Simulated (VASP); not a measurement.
# LuSb (Fm-3m) in VASP: notebook

Runs on LuSb. Level: LDA. Tasks: relaxation of the atoms.

All numbers are computed with VASP 6.6.1; they aren't measurements. Logs are shortened: lines on timing, memory, paths and dates and some standing lists are left out, and cuts for length are marked.

### Step 1. The cell of the first run

The structure is cubic, space group Fm-3m (No. 225). Conventional cell: a = 5.643 Å, b = 5.643 Å, c = 5.643 Å, α = 90.00°, β = 90.00°, γ = 90.00°. Lu (site symmetry m-3m) has 6 Sb at 2.82 Å within 3.7 Å. Within 3.7 Å of Sb (site symmetry m-3m) lie 6 Lu at 2.82 Å.

### Step 2. Relaxation of the atoms, LDA

The input, INCAR:

```
ALGO = Normal ; EDIFF = 1E-7
EDIFFG = -0.01 ; ENCUT = 520
GGA = CA ; IBRION = 2
ISIF = 2 ; ISMEAR = -1
LASPH = T ; LCHARG = F
LREAL = F ; LWAVE = F
NELM = 80 ; NSW = 50
PREC = Accurate ; SIGMA = 0.05
```

The input, KPOINTS:

```
k-points
0
Gamma
  10 10 10
```

The input, POSCAR:

```
LuSb
1.0
    0.0000000000      2.8214648260      2.8214648260
    2.8214648260      0.0000000000      2.8214648260
    2.8214648260      2.8214648260      0.0000000000
Lu Sb
1 1
Direct
    0.0000000000      0.0000000000      0.0000000000
    0.5000000000      0.5000000000      0.5000000000
```

Potentials or basis: VASP PAW PBE potentials, release 64 (Lu, Sb).

On the command line:

```sh
> cat potpaw_PBE.64/Lu/POTCAR potpaw_PBE.64/Sb/POTCAR > POTCAR
> mpirun -np 1 vasp_std > vasp.out
```

OUTCAR:

```text
EDIFF = 1E-7
   EDIFFG = -0.01
   ENCUT = 520
   GGA = CA
   IBRION = 2
   ISIF = 2
   ISMEAR = -1
   LASPH = T
   LREAL = F
   NELM = 80
   NSW = 50
   PREC = Accurate

 ion  position               nearest neighbor table
   1  0.000  0.000  0.000-   2 2.82   2 2.82   2 2.82   2 2.82   2 2.82   2 2.82
   2  0.500  0.500  0.500-   1 2.82   1 2.82   1 2.82   1 2.82   1 2.82   1 2.82

  LATTYP: Found a face centered cubic cell.
 ALAT       =     5.6429296520

  Lattice vectors:

 A1 = (   0.0000000000,   2.8214648260,   2.8214648260)
 A2 = (   2.8214648260,   0.0000000000,   2.8214648260)
 A3 = (   2.8214648260,   2.8214648260,   0.0000000000)

Analysis of symmetry for initial positions (statically):
=====================================================================
 Subroutine PRICEL returns:
 Original cell was already a primitive cell.

 Routine SETGRP: Setting up the symmetry group for a
 face centered cubic supercell.

 Subroutine GETGRP returns: Found 48 space group operations
 (whereof 48 operations were pure point group operations)
 out of a pool of 48 trial point group operations.

The static configuration has the point symmetry O_h .

Analysis of symmetry for dynamics (positions and initial velocities):
=====================================================================
 Subroutine PRICEL returns:
 Original cell was already a primitive cell.

 Routine SETGRP: Setting up the symmetry group for a
 face centered cubic supercell.

 Subroutine GETGRP returns: Found 48 space group operations
 (whereof 48 operations were pure point group operations)
 out of a pool of 48 trial point group operations.

The dynamic configuration has the point symmetry O_h .

 Subroutine INISYM returns: Found 48 space group operations
 (whereof 48 operations are pure point group operations),
 and found     1 'primitive' translations

----------------------------------------------------------------------------------------

                                     Primitive cell

  volume of cell :      44.9215

  direct lattice vectors                    reciprocal lattice vectors
     0.000000000  2.821464826  2.821464826    -0.177212913  0.177212913  0.177212913
     2.821464826  0.000000000  2.821464826     0.177212913 -0.177212913  0.177212913
     2.821464826  2.821464826  0.000000000     0.177212913  0.177212913 -0.177212913

  length of vectors
     3.990153823  3.990153823  3.990153823     0.306941769  0.306941769  0.306941769

  position of ions in fractional coordinates (direct lattice)
     0.000000000  0.000000000  0.000000000
     0.500000000  0.500000000  0.500000000

  ion indices of the primitive-cell ions
   primitive index   ion index
                 1           1
                 2           2

----------------------------------------------------------------------------------------

 KPOINTS: k-points

Automatic generation of k-mesh.
 Grid dimensions read from file:
 generate k-points for:   10   10   10

 Generating k-lattice:

  Cartesian coordinates                     Fractional coordinates (reciprocal lattice)
    -0.017721291  0.017721291  0.017721291     0.100000000  0.000000000  0.000000000
     0.017721291 -0.017721291  0.017721291     0.000000000  0.100000000  0.000000000
     0.017721291  0.017721291 -0.017721291     0.000000000  0.000000000  0.100000000

  Length of vectors
     0.030694177  0.030694177  0.030694177

  Shift w.r.t. Gamma in fractional coordinates (k-lattice)
     0.000000000  0.000000000  0.000000000

 Subroutine IBZKPT returns following result:
 ===========================================

 Found     47 irreducible k-points:

 Following reciprocal coordinates:
            Coordinates               Weight
  0.000000  0.000000  0.000000      1.000000
  0.100000  0.000000  0.000000      8.000000
  0.200000  0.000000  0.000000      8.000000
  0.300000  0.000000  0.000000      8.000000
  0.400000  0.000000  0.000000      8.000000
  0.500000  0.000000  0.000000      4.000000
[... 16 lines left out ...]
  0.300000  0.300000  0.000000      6.000000
  0.400000  0.300000  0.000000     24.000000
 [... further k-points ...]
   k-points           NKPTS =     47   k-points in BZ     NKDIM =     47   number of bands    NBANDS=     19
   number of dos      NEDOS =    301   number of ions     NIONS =      2
   total plane-waves  NPLWV =  27000
   dimension x,y,z NGX =    30 NGY =   30 NGZ =   30
   dimension x,y,z NGXF=    60 NGYF=   60 NGZF=   60
   ions per type =               1   1
   NGX,Y,Z   is equivalent  to a cutoff of  12.50, 12.50, 12.50 a.u.
   NGXF,Y,Z  is equivalent  to a cutoff of  25.00, 25.00, 25.00 a.u.
 SYSTEM =  unknown system
   PREC   = accura    normal or accurate (medium, high low for compatibility)
   ISTART =      0    job   : 0-new  1-cont  2-samecut
   ICHARG =      2    charge: 1-file 2-atom 10-const
   ISPIN  =      1    spin polarized calculation?
   LNONCOLLINEAR =      F non collinear calculations
   LSORBIT =      F    spin-orbit coupling
   LASPH  =      T    aspherical Exc in radial PAW
   ENCUT  =  520.0 eV  38.22 Ry    6.18 a.u.   7.42  7.42  7.42*2*pi/ulx,y,z
   NELM   =     80;   NELMIN=  2; NELMDL= -5     # of ELM steps
   EDIFF  = 0.1E-06   stopping-criterion for ELM
   LREAL  =      F    real-space projection
   EDIFFG = -.1E-01   stopping-criterion for IOM
   NSW    =     50    number of steps for IOM
   IBRION =      2    ionic relax: 0-MD 1-quasi-New 2-CG
   NFREE  =      1    steps in history (QN), initial steepest desc. (CG)
   ISIF   =      2    stress and relaxation
   ISYM   =      2    0-nonsym 1-usesym 2-fastsym
   POTIM  = 0.5000    time-step for ionic-motion
   TEBEG  =    0.0;   TEEND  =   0.0 temperature during run
   PSTRESS=    0.0 pullay stress
   NELECT =      30.0000    total number of electrons
   NUPDOWN=      -1.0000    fix difference up-down
   EMIN   =  10.00;   EMAX   =-10.00  energy-range for DOS
   EFERMI =   0.00;   METHOD = LEGACY
   ISMEAR =    -1;   SIGMA  =   0.05  broadening in eV -4-tet -1-fermi 0-gaus
   EFERMI_NEDOS =   21; number of points for ismear=-14 and -15
   IALGO  =     38    algorithm
   IMIX   =      4    mixing-type and parameters
     AMIX     =   0.40;   BMIX     =  1.00
     AMIX_MAG =   1.60;   BMIX_MAG =  1.00
  volume/ion in A,a.u.               =      22.46       151.57
  Fermi-wavevector in a.u.,A,eV,Ry     =   1.430970  2.704142 27.860322  2.047676
  Thomas-Fermi vector in A             =   2.550758
   LORBIT       =      0    0 simple, 1 ext, 2 COOP (PROOUT), +10 PAW based schemes
   GGA     = CA    functional components
   LHFCALC =     F    Hartree Fock is set to
   AEXX    =    0.0000 exact exchange contribution
   IVDW    =     0    specifies the selected vdW correction
   LEPSILON=     F    determine dielectric tensor
   LRPA    =     F    only Hartree local field effects (RPA)
 conjugate gradient relaxation of ions
 non-spin polarized calculation
  energy-cutoff  :      520.00
  volume of cell :       44.92
 maximum number of plane-waves:      1243
 NGX is ok and might be reduce to    30
   NGX = 15   NGY = 15   NGZ = 15

 number of electron      30.0000002 magnetization

 Free energy of the ion-electron system (eV)
  ---------------------------------------------------
  ext. energy  EPLUGINS =         0.00000000
  ---------------------------------------------------
  free energy    TOTEN  =       -11.78446093 eV

  energy without entropy =      -11.78216699  energy(sigma->0) =      -11.78331396

 E-fermi :   6.3918     XC(G=0): -11.6356

 val. band max:        6.3614122622   @ k =   0.5000   0.4000   0.0000
 cond. band min:       6.5241007962   @ k =   0.2000   0.2000   0.0000
 fundamental gap:      0.1626885341
 Fermi energy:         6.3918120874

 k-point     1 :       0.0000    0.0000    0.0000
  band No.  band energies     occupation
      1     -49.1881      2.00000
      2     -20.1022      2.00000
      3     -20.1022      2.00000
      4     -20.1022      2.00000
      5      -4.9785      2.00000
      6       1.5605      2.00000
[... 11 lines left out ...]
     18       7.9697      0.00000
     19       8.6112      0.00000

 k-point     2 :       0.1000    0.0000    0.0000
  band No.  band energies     occupation
      1     -49.1877      2.00000
      2     -20.1194      2.00000
      3     -20.1025      2.00000
      4     -20.1025      2.00000
      5      -4.8149      2.00000
      6       1.5557      2.00000
[... 11 lines left out ...]
     18       8.4214      0.00000
     19       9.8419      0.00000

 k-point     3 :       0.2000    0.0000    0.0000
  band No.  band energies     occupation
      1     -49.1865      2.00000
      2     -20.1638      2.00000
      3     -20.1029      2.00000
      4     -20.1029      2.00000
      5      -4.3436      2.00000
      6       1.5400      2.00000
[... 11 lines left out ...]
     18       8.6012      0.00000
     19      11.5230      0.00000

 k-point     4 :       0.3000    0.0000    0.0000
  band No.  band energies     occupation
      1     -49.1850      2.00000
      2     -20.2178      2.00000
      3     -20.1035      2.00000
      4     -20.1035      2.00000
      5      -3.6288      2.00000
      6       1.4995      2.00000
[... 11 lines left out ...]
     18       8.9196      0.00000
     19      13.1729      0.00000

 k-point     5 :       0.4000    0.0000    0.0000
  band No.  band energies     occupation
      1     -49.1838      2.00000
      2     -20.2607      2.00000
      3     -20.1040      2.00000
      4     -20.1040      2.00000
      5      -2.8254      2.00000
      6       1.2317      2.00000
[... 11 lines left out ...]
     18       9.6759      0.00000
     19      11.6606      0.00000

 k-point     6 :       0.5000    0.0000    0.0000
  band No.  band energies     occupation
      1     -49.1834      2.00000
      2     -20.2769      2.00000
      3     -20.1042      2.00000
      4     -20.1042      2.00000
      5      -2.3864      2.00000
      6       0.7625      2.00000
[... 11 lines left out ...]
     18      10.1431      0.00000
     19      10.5251      0.00000

 k-point     7 :       0.1000    0.1000    0.0000
  band No.  band energies     occupation
      1     -49.1875      2.00000
      2     -20.1152      2.00000
      3     -20.1076      2.00000
      4     -20.1076      2.00000
      5      -4.7644      2.00000
      6       1.5597      2.00000
[... 11 lines left out ...]
     18       9.0145      0.00000
     19       9.0145      0.00000

 k-point     8 :       0.2000    0.1000    0.0000
  band No.  band energies     occupation
      1     -49.1866      2.00000
      2     -20.1486      2.00000
      3     -20.1121      2.00000
      4     -20.1062      2.00000
      5      -4.4082      2.00000
      6       1.5500      2.00000
[... 256 lines left out ...]
 k-point    20 :      -0.4000    0.2000    0.0000
  band No.  band energies     occupation
      1     -49.1825      2.00000
      2     -20.2497      2.00000
      3     -20.1521      2.00000
      4     -20.1143      2.00000
      5      -2.4898      2.00000
      6       1.3734      2.00000
[... 11 lines left out ...]
     18      10.0349      0.00000
     19      12.3707      0.00000

 k-point    21 :      -0.3000    0.2000    0.0000
  band No.  band energies     occupation
      1     -49.1832      2.00000
      2     -20.2305      2.00000
      3     -20.1556      2.00000
      4     -20.1048      2.00000
      5      -2.8673      2.00000
      6       1.4748      2.00000
[... 11 lines left out ...]
     18      10.1180      0.00000
     19      11.3349      0.00000

 k-point    22 :      -0.2000    0.2000    0.0000
  band No.  band energies     occupation
      1     -49.1844      2.00000
      2     -20.2040      2.00000
      3     -20.1444      2.00000
      4     -20.0984      2.00000
      5      -3.4726      2.00000
      6       1.5194      2.00000
[... 11 lines left out ...]
     18      10.3027      0.00000
     19      10.3092      0.00000

 k-point    23 :       0.3000    0.3000    0.0000
  band No.  band energies     occupation
      1     -49.1837      2.00000
      2     -20.1937      2.00000
      3     -20.1394      2.00000
      4     -20.1394      2.00000
      5      -3.5376      2.00000
      6       1.5835      2.00000
[... 11 lines left out ...]
     18      11.1681      0.00000
     19      11.1786      0.00000

 k-point    24 :       0.4000    0.3000    0.0000
  band No.  band energies     occupation
      1     -49.1826      2.00000
      2     -20.2178      2.00000
      3     -20.1486      2.00000
      4     -20.1442      2.00000
      5      -3.1949      2.00000
      6       1.5750      2.00000
[... 11 lines left out ...]
     18      10.5445      0.00000
     19      11.2991      0.00000

 [... further k-points ...]
[... 5 lines left out ...]
  --------------------------------------------------------------------------------------
  -------------------------------------------------------------------------------------
  Total        4.3032976      4.3032976      4.3032976      0.0000000      0.0000000      0.0000000
  in kB      153.4822100    153.4822100    153.4822100      0.0000000      0.0000000      0.0000000
  external PRESSURE =     153.4822100 kB  Pullay stress =       0.0000000 kB

 VOLUME and BASIS-vectors are now :
 -----------------------------------------------------------------------------
  energy-cutoff  :      520.00
  volume of cell :       44.92
      direct lattice vectors                 reciprocal lattice vectors
     0.000000000  2.821464826  2.821464826    -0.177212913  0.177212913  0.177212913
     2.821464826  0.000000000  2.821464826     0.177212913 -0.177212913  0.177212913
     2.821464826  2.821464826  0.000000000     0.177212913  0.177212913 -0.177212913

 POSITION                                       TOTAL-FORCE (eV/Angst)
 -----------------------------------------------------------------------------------
      0.00000      0.00000      0.00000        -0.000000      0.000000      0.000000
      2.82146      2.82146      2.82146         0.000000     -0.000000     -0.000000
 -----------------------------------------------------------------------------------
    total drift:                               -0.000000      0.000000      0.000000

  FREE ENERGIE OF THE ION-ELECTRON SYSTEM (eV)
  ---------------------------------------------------
  free  energy   TOTEN  =       -11.7844609310 eV

  energy  without entropy=      -11.7821669895  energy(sigma->0) =      -11.78331396

 reached required accuracy - stopping structural energy minimisation
```

Wall time 43 s (1 thread of Intel Xeon Platinum 8259CL at 2.50GHz (Skylake/Cascade Lake), shared host); peak memory 0.19 GiB.

What came out:

| Quantity | Value |
| --- | --- |
| Free energy | -11.7845 eV |
| Pressure after relaxing | 15.3 GPa |
| Band gap on the k mesh | zero (bands 15 and 16 overlap by 1.66 eV) |

Final structure:
```yaml
crystal:
  lattice:
    - [0.00000, 2.82146, 2.82146]
    - [2.82146, 0.00000, 2.82146]
    - [2.82146, 2.82146, 0.00000]
  atoms:
    - { symbol: Lu, position: [0.00000, 0.00000, 0.00000] }
    - { symbol: Sb, position: [0.50000, 0.50000, 0.50000] }
```

Levels at points of the mesh, in eV from the Fermi level:
| k point | band 11 | band 12 | band 13 | band 14 | band 15 | band 16 | band 17 | band 18 | band 19 |
| --- | --- | --- | --- | --- | --- | --- | --- | --- | --- |
| (0.00, 0.00, 0.00) | -4.73 | -4.73 | 1.09 | 1.09 | 1.09 | 1.58 | 1.58 | 1.58 | 2.22 |
| (0.50, 0.00, 0.00) | -4.75 | -4.73 | -4.72 | -2.19 | -2.19 | 3.69 | 3.69 | 3.75 | 4.13 |
| (0.50, 0.50, 0.00) | -4.76 | -4.74 | -3.54 | -1.04 | -0.54 | -0.54 | 2.83 | 3.45 | 4.75 |

Caveat: the relaxation stopped at its first step, so nothing moved; the PAW data sets were made with another functional, which shifts forces and pressure a little; spin-orbit coupling is left out, which moves the levels of the heavy elements.

### Step 3. Relaxation of the atoms, LDA

This run uses another cell than the first one, of 28.08 Å³/atom.

The input, INCAR:

```
SYSTEM = LuSb
PREC = Accurate
ENCUT = 520
EDIFF = 1E-6
ISMEAR = -1
SIGMA = 0.05
LREAL = .FALSE.
LASPH = .TRUE.
NELM = 60
ALGO = Normal
ISIF = 2
LWAVE = .FALSE.
LCHARG = .FALSE.
GGA = CA
IBRION = 2
NSW = 50
EDIFFG = -0.01
```

The input, KPOINTS:

```
regular mesh
0
G
  10 10 10
  0 0 0
```

The input, POSCAR:

```
LuSb
1.0
    0.0000000000      3.0393308489      3.0393308489
    3.0393308489      0.0000000000      3.0393308489
    3.0393308489      3.0393308489      0.0000000000
Lu Sb
1 1
Direct
    0.0000000000      0.0000000000      0.0000000000
    0.5000000000      0.5000000000      0.5000000000
```

Potentials or basis: VASP PAW PBE potentials, release 64 (Lu, Sb).

On the command line:

```sh
> cat potpaw_PBE.64/Lu/POTCAR potpaw_PBE.64/Sb/POTCAR > POTCAR
> mpirun -np 1 vasp_std > vasp.out
```

It took 32 s on 1 thread of Intel Xeon Platinum 8259CL at 2.50GHz (Skylake/Cascade Lake), shared host; peak memory 0.19 GiB.

Results (log left out):

- Free energy: -12.0516 eV
- Pressure after relaxing: -4.3 GPa
- Band gap on the k mesh: zero (bands 15 and 16 overlap by 1.37 eV)

Final structure:
```
CELL_PARAMETERS angstrom
0.00000 3.03933 3.03933
3.03933 0.00000 3.03933
3.03933 3.03933 0.00000
ATOMIC_POSITIONS crystal
Lu 0.00000 0.00000 0.00000
Sb 0.50000 0.50000 0.50000
```

Levels at points of the mesh, in eV from the Fermi level:
```csv
k point,band 13,band 14,band 15,band 16,band 17,band 18
"(0.00, 0.00, 0.00)",0.82,0.82,0.82,1.10,1.10,1.10
"(0.50, 0.00, 0.00)",-4.90,-1.88,-1.88,2.97,3.09,3.09
"(0.50, 0.50, 0.00)",-3.30,-0.90,-0.90,-0.55,1.54,2.76
```

Caveat: the relaxation stopped at its first step, so nothing moved; the PAW data sets were made with another functional, which shifts forces and pressure a little; spin-orbit coupling is left out, which moves the levels of the heavy elements.

The gap in the log of VASP goes by the Fermi energy; the results here count the filled bands.